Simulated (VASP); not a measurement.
# KNaCl2 (R-3m) in VASP: further runs

The runs below take KNaCl2 through single point, with PBEsol.

Everything below comes from runs of VASP 6.6.1. Logs are shortened: lines on timing, memory, paths and dates and some standing lists are left out, and cuts for length are marked.

## 1. The cell of the first run

Symmetry: R-3m, No. 166, trigonal system. The conventional cell has a = 3.823 Å, b = 3.823 Å, c = 24.833 Å, α = 90.00°, β = 90.00°, γ = 120.00°. K (site symmetry -3m) has 6 Cl at 3.19 Å and 6 K at 3.82 Å within 4.2 Å. Na (site symmetry -3m) has 6 Cl at 2.87 Å and 6 Na at 3.82 Å within 3.9 Å. Within 3.9 Å of Cl (site symmetry 3m) lie 3 Na at 2.87 Å and 3 K at 3.19 Å and 6 Cl at 3.82 Å.

## 2. Single point, PBEsol

INCAR reads:

```
  ALGO = Normal
  EDIFF = 1E-7
  ENCUT = 520
  GGA = PS
  ISIF = 2
  ISMEAR = 0
  LASPH = True
  LCHARG = False
  LREAL = False
  LWAVE = False
  NBANDS = 23
  NELM = 100
  PREC = Accurate
  SIGMA = 0.05
```

KPOINTS reads:

```
k-points
0
Gamma
  9 9 9
```

POSCAR reads:

```
KNaCl2
1.0
    1.9116126569      1.1036700820      8.2778032772
   -1.9116126569      1.1036700820      8.2778032772
    0.0000000000     -2.2073401641      8.2778032772
K Na Cl
1 1 2
Direct
    0.5000000000      0.5000000000      0.5000000000
    0.0000000000      0.0000000000      0.0000000000
    0.7404658000      0.7404658000      0.7404658000
    0.2595342000      0.2595342000      0.2595342000
```

Potentials or basis: VASP PAW PBE potentials, release 64 (K_sv, Na_pv, Cl).

Started as:

```bash
> cat potpaw_PBE.64/K_sv/POTCAR potpaw_PBE.64/Na_pv/POTCAR potpaw_PBE.64/Cl/POTCAR > POTCAR
> mpirun -np 1 vasp_std > vasp.out
```

OUTCAR:

```text
EDIFF = 1E-7
   ENCUT = 520
   GGA = PS
   ISIF = 2
   ISMEAR = 0
   LASPH = True
   LREAL = False
   NELM = 100
   PREC = Accurate

 ion  position               nearest neighbor table
   1  0.500  0.500  0.500-   4 3.19   3 3.19   4 3.19   4 3.19   3 3.19   3 3.19
   2  0.000  0.000  0.000-
   3  0.740  0.740  0.740-   1 3.19   1 3.19   1 3.19
   4  0.260  0.260  0.260-   1 3.19   1 3.19   1 3.19

  LATTYP: Found a trigonal (rhomboedric) cell.
 ALAT       =     8.5670518672
 COS(alpha) =     0.9004211749

  Lattice vectors:

 A1 = (   1.9116126569,   1.1036700820,   8.2778032772)
 A2 = (  -1.9116126569,   1.1036700820,   8.2778032772)
 A3 = (   0.0000000000,  -2.2073401641,   8.2778032772)

Analysis of symmetry for initial positions (statically):
=====================================================================
 Subroutine PRICEL returns:
 Original cell was already a primitive cell.

 Routine SETGRP: Setting up the symmetry group for a
 trigonal (rhombohedral) supercell.

 Subroutine GETGRP returns: Found 12 space group operations
 (whereof 12 operations were pure point group operations)
 out of a pool of 12 trial point group operations.

The static configuration has the point symmetry D_3d.

Analysis of symmetry for dynamics (positions and initial velocities):
=====================================================================
 Subroutine PRICEL returns:
 Original cell was already a primitive cell.

 Routine SETGRP: Setting up the symmetry group for a
 trigonal (rhombohedral) supercell.

 Subroutine GETGRP returns: Found 12 space group operations
 (whereof 12 operations were pure point group operations)
 out of a pool of 12 trial point group operations.

The dynamic configuration has the point symmetry D_3d.

 Subroutine INISYM returns: Found 12 space group operations
 (whereof 12 operations are pure point group operations),
 and found     1 'primitive' translations

----------------------------------------------------------------------------------------

                                     Primitive cell

  volume of cell :     104.7865

  direct lattice vectors                    reciprocal lattice vectors
     1.911612657  1.103670082  8.277803277     0.261559264  0.151011312  0.040268332
    -1.911612657  1.103670082  8.277803277    -0.261559264  0.151011312  0.040268332
     0.000000000 -2.207340164  8.277803277     0.000000000 -0.302022623  0.040268332

  length of vectors
     8.567051867  8.567051867  8.567051867     0.304695263  0.304695263  0.304695263

  position of ions in fractional coordinates (direct lattice)
     0.500000000  0.500000000  0.500000000
     0.000000000  0.000000000  0.000000000
     0.740465800  0.740465800  0.740465800
     0.259534200  0.259534200  0.259534200

  ion indices of the primitive-cell ions
   primitive index   ion index
                 1           1
                 2           2
                 3           3
                 4           4

----------------------------------------------------------------------------------------

 KPOINTS: k-points

Automatic generation of k-mesh.
 Grid dimensions read from file:
 generate k-points for:    9    9    9

 Generating k-lattice:

  Cartesian coordinates                     Fractional coordinates (reciprocal lattice)
     0.029062140  0.016779035  0.004474259     0.111111111  0.000000000  0.000000000
    -0.029062140  0.016779035  0.004474259     0.000000000  0.111111111  0.000000000
     0.000000000 -0.033558069  0.004474259    -0.000000000 -0.000000000  0.111111111

  Length of vectors
     0.033855029  0.033855029  0.033855029

  Shift w.r.t. Gamma in fractional coordinates (k-lattice)
     0.000000000  0.000000000  0.000000000

 Subroutine IBZKPT returns following result:
 ===========================================

 Found     85 irreducible k-points:

 Following reciprocal coordinates:
            Coordinates               Weight
  0.000000  0.000000  0.000000      1.000000
  0.111111  0.000000  0.000000      6.000000
  0.222222  0.000000 -0.000000      6.000000
  0.333333  0.000000 -0.000000      6.000000
  0.444444  0.000000 -0.000000      6.000000
  0.111111  0.111111  0.000000      6.000000
[... 16 lines left out ...]
 -0.333333  0.333333  0.000000      6.000000
  0.444444  0.444444 -0.000000      6.000000
 [... further k-points ...]
   k-points           NKPTS =     85   k-points in BZ     NKDIM =     85   number of bands    NBANDS=     23
   number of dos      NEDOS =    301   number of ions     NIONS =      4
   total plane-waves  NPLWV = 262144
   dimension x,y,z NGX =    64 NGY =   64 NGZ =   64
   dimension x,y,z NGXF=   128 NGYF=  128 NGZF=  128
   ions per type =               1   1   2
   NGX,Y,Z   is equivalent  to a cutoff of  12.42, 12.42, 12.42 a.u.
   NGXF,Y,Z  is equivalent  to a cutoff of  24.84, 24.84, 24.84 a.u.
 SYSTEM =  unknown system
   PREC   = accura    normal or accurate (medium, high low for compatibility)
[... 36 lines left out ...]
   IVDW    =     0    specifies the selected vdW correction
   LEPSILON=     F    determine dielectric tensor
   LRPA    =     F    only Hartree local field effects (RPA)
 non-spin polarized calculation
 Gauss-broadening in eV      SIGMA  =   0.05
  energy-cutoff  :      520.00
  volume of cell :      104.79
 maximum number of plane-waves:      2842
   NGX = 31   NGY = 31   NGZ = 31

 number of electron      30.0000006 magnetization

 Free energy of the ion-electron system (eV)
  ---------------------------------------------------
  ext. energy  EPLUGINS =         0.00000000
  ---------------------------------------------------
  free energy    TOTEN  =       -13.54214455 eV

  energy without entropy =      -13.54214455  energy(sigma->0) =      -13.54214455

 E-fermi :  -0.3421     XC(G=0):  -8.1196

 val. band max:       -0.6672407687   @ k =   0.0000   0.0000   0.0000
 cond. band min:       3.1805284805   @ k =   0.0000   0.0000   0.0000
 fundamental gap:      3.8477692493
 Fermi energy:        -0.3421085794

 k-point     1 :       0.0000    0.0000    0.0000
  band No.  band energies     occupation
      1     -29.0686      2.00000
      2     -21.8062      2.00000
      3     -21.8062      2.00000
      4     -21.7839      2.00000
      5     -13.6070      2.00000
      6     -13.4616      2.00000
[... 15 lines left out ...]
     22       9.0526      0.00000
     23       9.0526      0.00000

 k-point     2 :       0.1111    0.0000    0.0000
  band No.  band energies     occupation
      1     -29.0639      2.00000
      2     -21.8094      2.00000
      3     -21.8069      2.00000
      4     -21.7830      2.00000
      5     -13.5667      2.00000
      6     -13.4431      2.00000
[... 15 lines left out ...]
     22       8.9163      0.00000
     23       9.0788      0.00000

 k-point     3 :       0.2222    0.0000   -0.0000
  band No.  band energies     occupation
      1     -29.0522      2.00000
      2     -21.8173      2.00000
      3     -21.8086      2.00000
      4     -21.7809      2.00000
      5     -13.4571      2.00000
      6     -13.4051      2.00000
[... 15 lines left out ...]
     22       8.6693      0.00000
     23       9.0674      0.00000

 k-point     4 :       0.3333    0.0000   -0.0000
  band No.  band energies     occupation
      1     -29.0387      2.00000
      2     -21.8262      2.00000
      3     -21.8106      2.00000
      4     -21.7784      2.00000
      5     -13.4009      2.00000
      6     -13.2924      2.00000
[... 15 lines left out ...]
     22       8.9035      0.00000
     23       9.0195      0.00000

 k-point     5 :       0.4444    0.0000   -0.0000
  band No.  band energies     occupation
      1     -29.0299      2.00000
      2     -21.8320      2.00000
      3     -21.8118      2.00000
      4     -21.7768      2.00000
      5     -13.4062      2.00000
      6     -13.1659      2.00000
[... 434 lines left out ...]
 k-point    22 :      -0.4444    0.3333    0.0000
  band No.  band energies     occupation
      1     -29.0261      2.00000
      2     -21.8285      2.00000
      3     -21.8184      2.00000
      4     -21.7761      2.00000
      5     -13.3294      2.00000
      6     -13.2006      2.00000
[... 15 lines left out ...]
     22       8.9283      0.00000
     23       9.0358      0.00000

 k-point    23 :      -0.3333    0.3333    0.0000
  band No.  band energies     occupation
      1     -29.0237      2.00000
      2     -21.8244      2.00000
      3     -21.8244      2.00000
      4     -21.7757      2.00000
      5     -13.2530      2.00000
      6     -13.2530      2.00000
[... 15 lines left out ...]
     22       8.8507      0.00000
     23       9.0850      0.00000

 k-point    24 :       0.4444    0.4444   -0.0000
  band No.  band energies     occupation
      1     -29.0299      2.00000
      2     -21.8320      2.00000
      3     -21.8118      2.00000
      4     -21.7768      2.00000
      5     -13.4120      2.00000
      6     -13.1564      2.00000
[... 15 lines left out ...]
     22       9.0033      0.00000
     23       9.2205      0.00000

 [... further k-points ...]
[... 5 lines left out ...]
  --------------------------------------------------------------------------------------
  -------------------------------------------------------------------------------------
  Total        1.2117663      1.2117663     -4.0684995      0.0000000      0.0000000      0.0000000
  in kB       18.5278035     18.5278035    -62.2070105      0.0000000      0.0000000      0.0000000
  external PRESSURE =      -8.3838012 kB  Pullay stress =       0.0000000 kB

 VOLUME and BASIS-vectors are now :
 -----------------------------------------------------------------------------
  energy-cutoff  :      520.00
  volume of cell :      104.79
      direct lattice vectors                 reciprocal lattice vectors
     1.911612657  1.103670082  8.277803277     0.261559264  0.151011312  0.040268332
    -1.911612657  1.103670082  8.277803277    -0.261559264  0.151011312  0.040268332
     0.000000000 -2.207340164  8.277803277     0.000000000 -0.302022623  0.040268332

 POSITION                                       TOTAL-FORCE (eV/Angst)
 -----------------------------------------------------------------------------------
      0.00000     -0.00000     12.41670         0.000000      0.000000      0.000000
      0.00000      0.00000      0.00000        -0.000000     -0.000000      0.000000
      0.00000     -0.00000     18.38829        -0.000000     -0.000000      0.192193
      0.00000     -0.00000      6.44512        -0.000000      0.000000     -0.192193
 -----------------------------------------------------------------------------------
    total drift:                                0.000000      0.000000      0.000000

  FREE ENERGIE OF THE ION-ELECTRON SYSTEM (eV)
  ---------------------------------------------------
  free  energy   TOTEN  =       -13.5421445495 eV

  energy  without entropy=      -13.5421445495  energy(sigma->0) =      -13.54214455
```

Run time: 12 min. Hardware: 1 thread of Intel Xeon Platinum 8488C (Sapphire Rapids), shared host; peak memory 0.66 GiB.

Results:

```
Free energy            : -13.5421 eV
Pressure               : -0.8 GPa
Largest force          : 0.192 eV/Å
Band gap on the k mesh : 3.85 eV
```

Forces in eV/Å, atoms in the order of the input:
```
K    0.000  0.000  0.000
Na   0.000  0.000  0.000
Cl   0.000  0.000  0.192
Cl   0.000  0.000 -0.192
```

Stress tensor (GPa, compression positive):
```
 1.85  0.00  0.00
 0.00  1.85  0.00
 0.00  0.00 -6.22
```

Caveat: the stress differs along the axes, from -6 to 2 GPa; the PAW data sets were made with another functional, which shifts forces and pressure a little. A k mesh can miss the band edges.

## 3. Single point, PBEsol

INCAR reads:

```
SYSTEM = KNaCl2
ALGO = Normal
EDIFF = 1E-7
ENCUT = 520
GGA = PS
ISIF = 2
ISMEAR = 0
LASPH = .TRUE.
LCHARG = .FALSE.
LREAL = .FALSE.
LWAVE = .FALSE.
NBANDS = 23
NELM = 100
PREC = Accurate
SIGMA = 0.05
```

KPOINTS reads:

```
k-points
0
G
  9 9 9
  0 0 0
```

POSCAR reads:

```
KNaCl2
1.0
    2.1149037330      1.2210402395      6.7629112515
   -2.1149037330      1.2210402395      6.7629112515
    0.0000000000     -2.4420804791      6.7629112515
K Na Cl
1 1 2
Direct
    0.5000000000      0.5000000000      0.5000000000
    0.0000000000      0.0000000000      0.0000000000
    0.7404658000      0.7404658000      0.7404658000
    0.2595342000      0.2595342000      0.2595342000
```

Potentials or basis: VASP PAW PBE potentials, release 64 (K_sv, Na_pv, Cl).

Started as:

```bash
> cat potpaw_PBE.64/K_sv/POTCAR potpaw_PBE.64/Na_pv/POTCAR potpaw_PBE.64/Cl/POTCAR > POTCAR
> mpirun -np 1 vasp_std > vasp.out
```

It took 7.5 min on 1 thread of Intel Xeon Platinum 8488C (Sapphire Rapids), shared host; peak memory 0.48 GiB.

It converged, with:

| Property | Result |
| --- | --- |
| Free energy | -13.9524 eV |
| Pressure | -0.2 GPa |
| Largest force | 0.040 eV/Å |
| Band gap on the k mesh | 4.88 eV |

Forces in eV/Å, atoms in the order of the input:
```
K    0.000  0.000  0.000
Na   0.000  0.000  0.000
Cl   0.000  0.000  0.040
Cl   0.000  0.000 -0.040
```

Stress tensor (GPa, compression positive):
```
-0.33  0.00  0.00
 0.00 -0.33  0.00
 0.00  0.00  0.21
```

Levels at points of the mesh, in eV from the valence-band top:
```
           k point  band 12  band 13  band 14  band 15  band 16  band 17  band 18  band 19
(0.00, 0.00, 0.00)    -0.46    -0.11    -0.11     0.00     4.88     7.13     8.11     8.80
```

Caveat: the PAW data sets were made with another functional, which shifts forces and pressure a little. A k mesh can miss the band edges.

## 4. Single point, PBEsol

INCAR reads:

```
SYSTEM = KNaCl2
PREC     = Accurate       ! precision mode
ENCUT    = 520            ! plane-wave cutoff, eV
EDIFF    = 1E-7           ! SCF threshold, eV
ISMEAR   = 0              ! smearing method
SIGMA    = 0.05           ! smearing width, eV
LREAL    = .FALSE.        ! projectors in reciprocal space
LASPH    = .TRUE.         ! aspherical terms in the spheres
NELM     = 100            ! most SCF steps
ALGO     = Normal         ! electronic algorithm
ISIF     = 2              ! what is computed and relaxed
LWAVE    = .FALSE.        ! write WAVECAR
LCHARG   = .FALSE.        ! write CHGCAR
GGA      = PS             ! functional
NBANDS   = 23             ! bands
```

KPOINTS reads:

```
Automatic mesh
0
G
  9 9 9
  0 0 0
```

POSCAR reads:

```
KNaCl2
1.0
    2.0210797609      1.1668709440      7.4053909278
   -2.0210797609      1.1668709440      7.4053909278
    0.0000000000     -2.3337418880      7.4053909278
K Na Cl
1 1 2
Direct
    0.5000000000      0.5000000000      0.5000000000
    0.0000000000      0.0000000000      0.0000000000
    0.7404658000      0.7404658000      0.7404658000
    0.2595342000      0.2595342000      0.2595342000
```

Started as:

```bash
> cat potpaw_PBE.64/K_sv/POTCAR potpaw_PBE.64/Na_pv/POTCAR potpaw_PBE.64/Cl/POTCAR > POTCAR
> mpirun -np 1 vasp_std > vasp.out
```

It took 8.7 min on 1 thread of Intel Xeon Platinum 8488C (Sapphire Rapids), shared host; peak memory 0.57 GiB.

It converged, with:

```
Free energy            : -13.9060 eV
Pressure               : -0.3 GPa
Largest force          : 0.091 eV/Å
Band gap on the k mesh : 4.75 eV
```

Forces on the atoms (eV/Å):
```
K    0.000  0.000  0.000
Na   0.000  0.000  0.000
Cl   0.000  0.000  0.091
Cl   0.000  0.000 -0.091
```

Stress tensor (GPa, compression positive):
```
 0.44  0.00  0.00
 0.00  0.44  0.00
 0.00  0.00 -1.91
```

Levels at points of the mesh, in eV from the valence-band top:
```
           k point  band 12  band 13  band 14  band 15  band 16  band 17  band 18  band 19
(0.00, 0.00, 0.00)    -0.23    -0.23     0.00     0.00     4.75     7.24     7.40     8.92
```

Caveat: the PAW data sets were made with another functional, which shifts forces and pressure a little. A k mesh can miss the band edges.

## 5. Single point, PBEsol

INCAR reads:

```
PREC     = Accurate       # precision mode
ENCUT    = 520            # plane-wave cutoff, eV
EDIFF    = 1E-6           # SCF threshold, eV
ISMEAR   = 0              # smearing method
SIGMA    = 0.05           # smearing width, eV
LREAL    = False          # projectors in reciprocal space
LASPH    = True           # aspherical terms in the spheres
NELM     = 100            # most SCF steps
ALGO     = Normal         # electronic algorithm
ISIF     = 2              # what is computed and relaxed
LWAVE    = False          # write WAVECAR
LCHARG   = False          # write CHGCAR
GGA      = PS             # functional
NBANDS   = 23             # bands
```

KPOINTS reads:

```
regular mesh
0
Gamma
  9 9 9
```

POSCAR reads:

```
KNaCl2
1.0
    2.0526642337      1.1851062479      7.1792498148
   -2.0526642337      1.1851062479      7.1792498148
    0.0000000000     -2.3702124958      7.1792498148
K Na Cl
1 1 2
Direct
    0.5000000000      0.5000000000      0.5000000000
    0.0000000000      0.0000000000      0.0000000000
    0.7404658000      0.7404658000      0.7404658000
    0.2595342000      0.2595342000      0.2595342000
```

Started as:

```bash
> cat potpaw_PBE.64/K_sv/POTCAR potpaw_PBE.64/Na_pv/POTCAR potpaw_PBE.64/Cl/POTCAR > POTCAR
> mpirun -np 1 vasp_std > vasp.out
```

Wall time 7.3 min (1 thread of Intel Xeon Platinum 8488C (Sapphire Rapids), shared host); peak memory 0.54 GiB.

It converged, with:

```
Free energy            : -13.9416 eV
Pressure               : -0.2 GPa
Largest force          : 0.069 eV/Å
Band gap on the k mesh : 4.87 eV
```

Forces on the atoms (eV/Å):
```
K    0.000  0.000  0.000
Na   0.000  0.000  0.000
Cl   0.000  0.000  0.069
Cl   0.000  0.000 -0.069
```

Stress tensor (GPa, compression positive):
```
 0.15  0.00  0.00
 0.00  0.15  0.00
 0.00  0.00 -1.04
```

Levels at points of the mesh, in eV from the valence-band top:
| k point | band 12 | band 13 | band 14 | band 15 | band 16 | band 17 | band 18 | band 19 |
| --- | --- | --- | --- | --- | --- | --- | --- | --- |
| (0.00, 0.00, 0.00) | -0.27 | -0.13 | 0.00 | 0.00 | 4.87 | 7.24 | 7.67 | 8.95 |

Caveat: the PAW data sets were made with another functional, which shifts forces and pressure a little. A k mesh can miss the band edges.

## 6. The runs side by side

| cell | gap on the mesh (eV) | pressure (GPa) | largest force (eV/Å) |
| --- | --- | --- | --- |
| a = 8.567 Å, angles 25.8°, 4 atoms | 3.85 | -0.8 | 0.19 |
| a = 7.190 Å, angles 34.2°, 4 atoms | 4.88 | -0.2 | 0.04 |
| a = 7.764 Å, angles 30.2°, 4 atoms | 4.75 | -0.3 | 0.09 |
| a = 7.560 Å, angles 31.5°, 4 atoms | 4.87 | -0.2 | 0.07 |

Alike in all rows: task single point; level PBEsol; potentials or basis VASP PAW PBE potentials, release 64 (K_sv, Na_pv, Cl); no spin polarisation; k mesh 9 × 9 × 9; cutoff (eV) 520; smearing gaussian 0.05 eV.

Caveats: the PAW data sets were made with another functional, which shifts forces and pressure a little; the stress differs along the axes, from -6 to 2 GPa (at least some runs).

Total energies depend on the potentials used, so only differences within one code and one set of settings carry meaning.
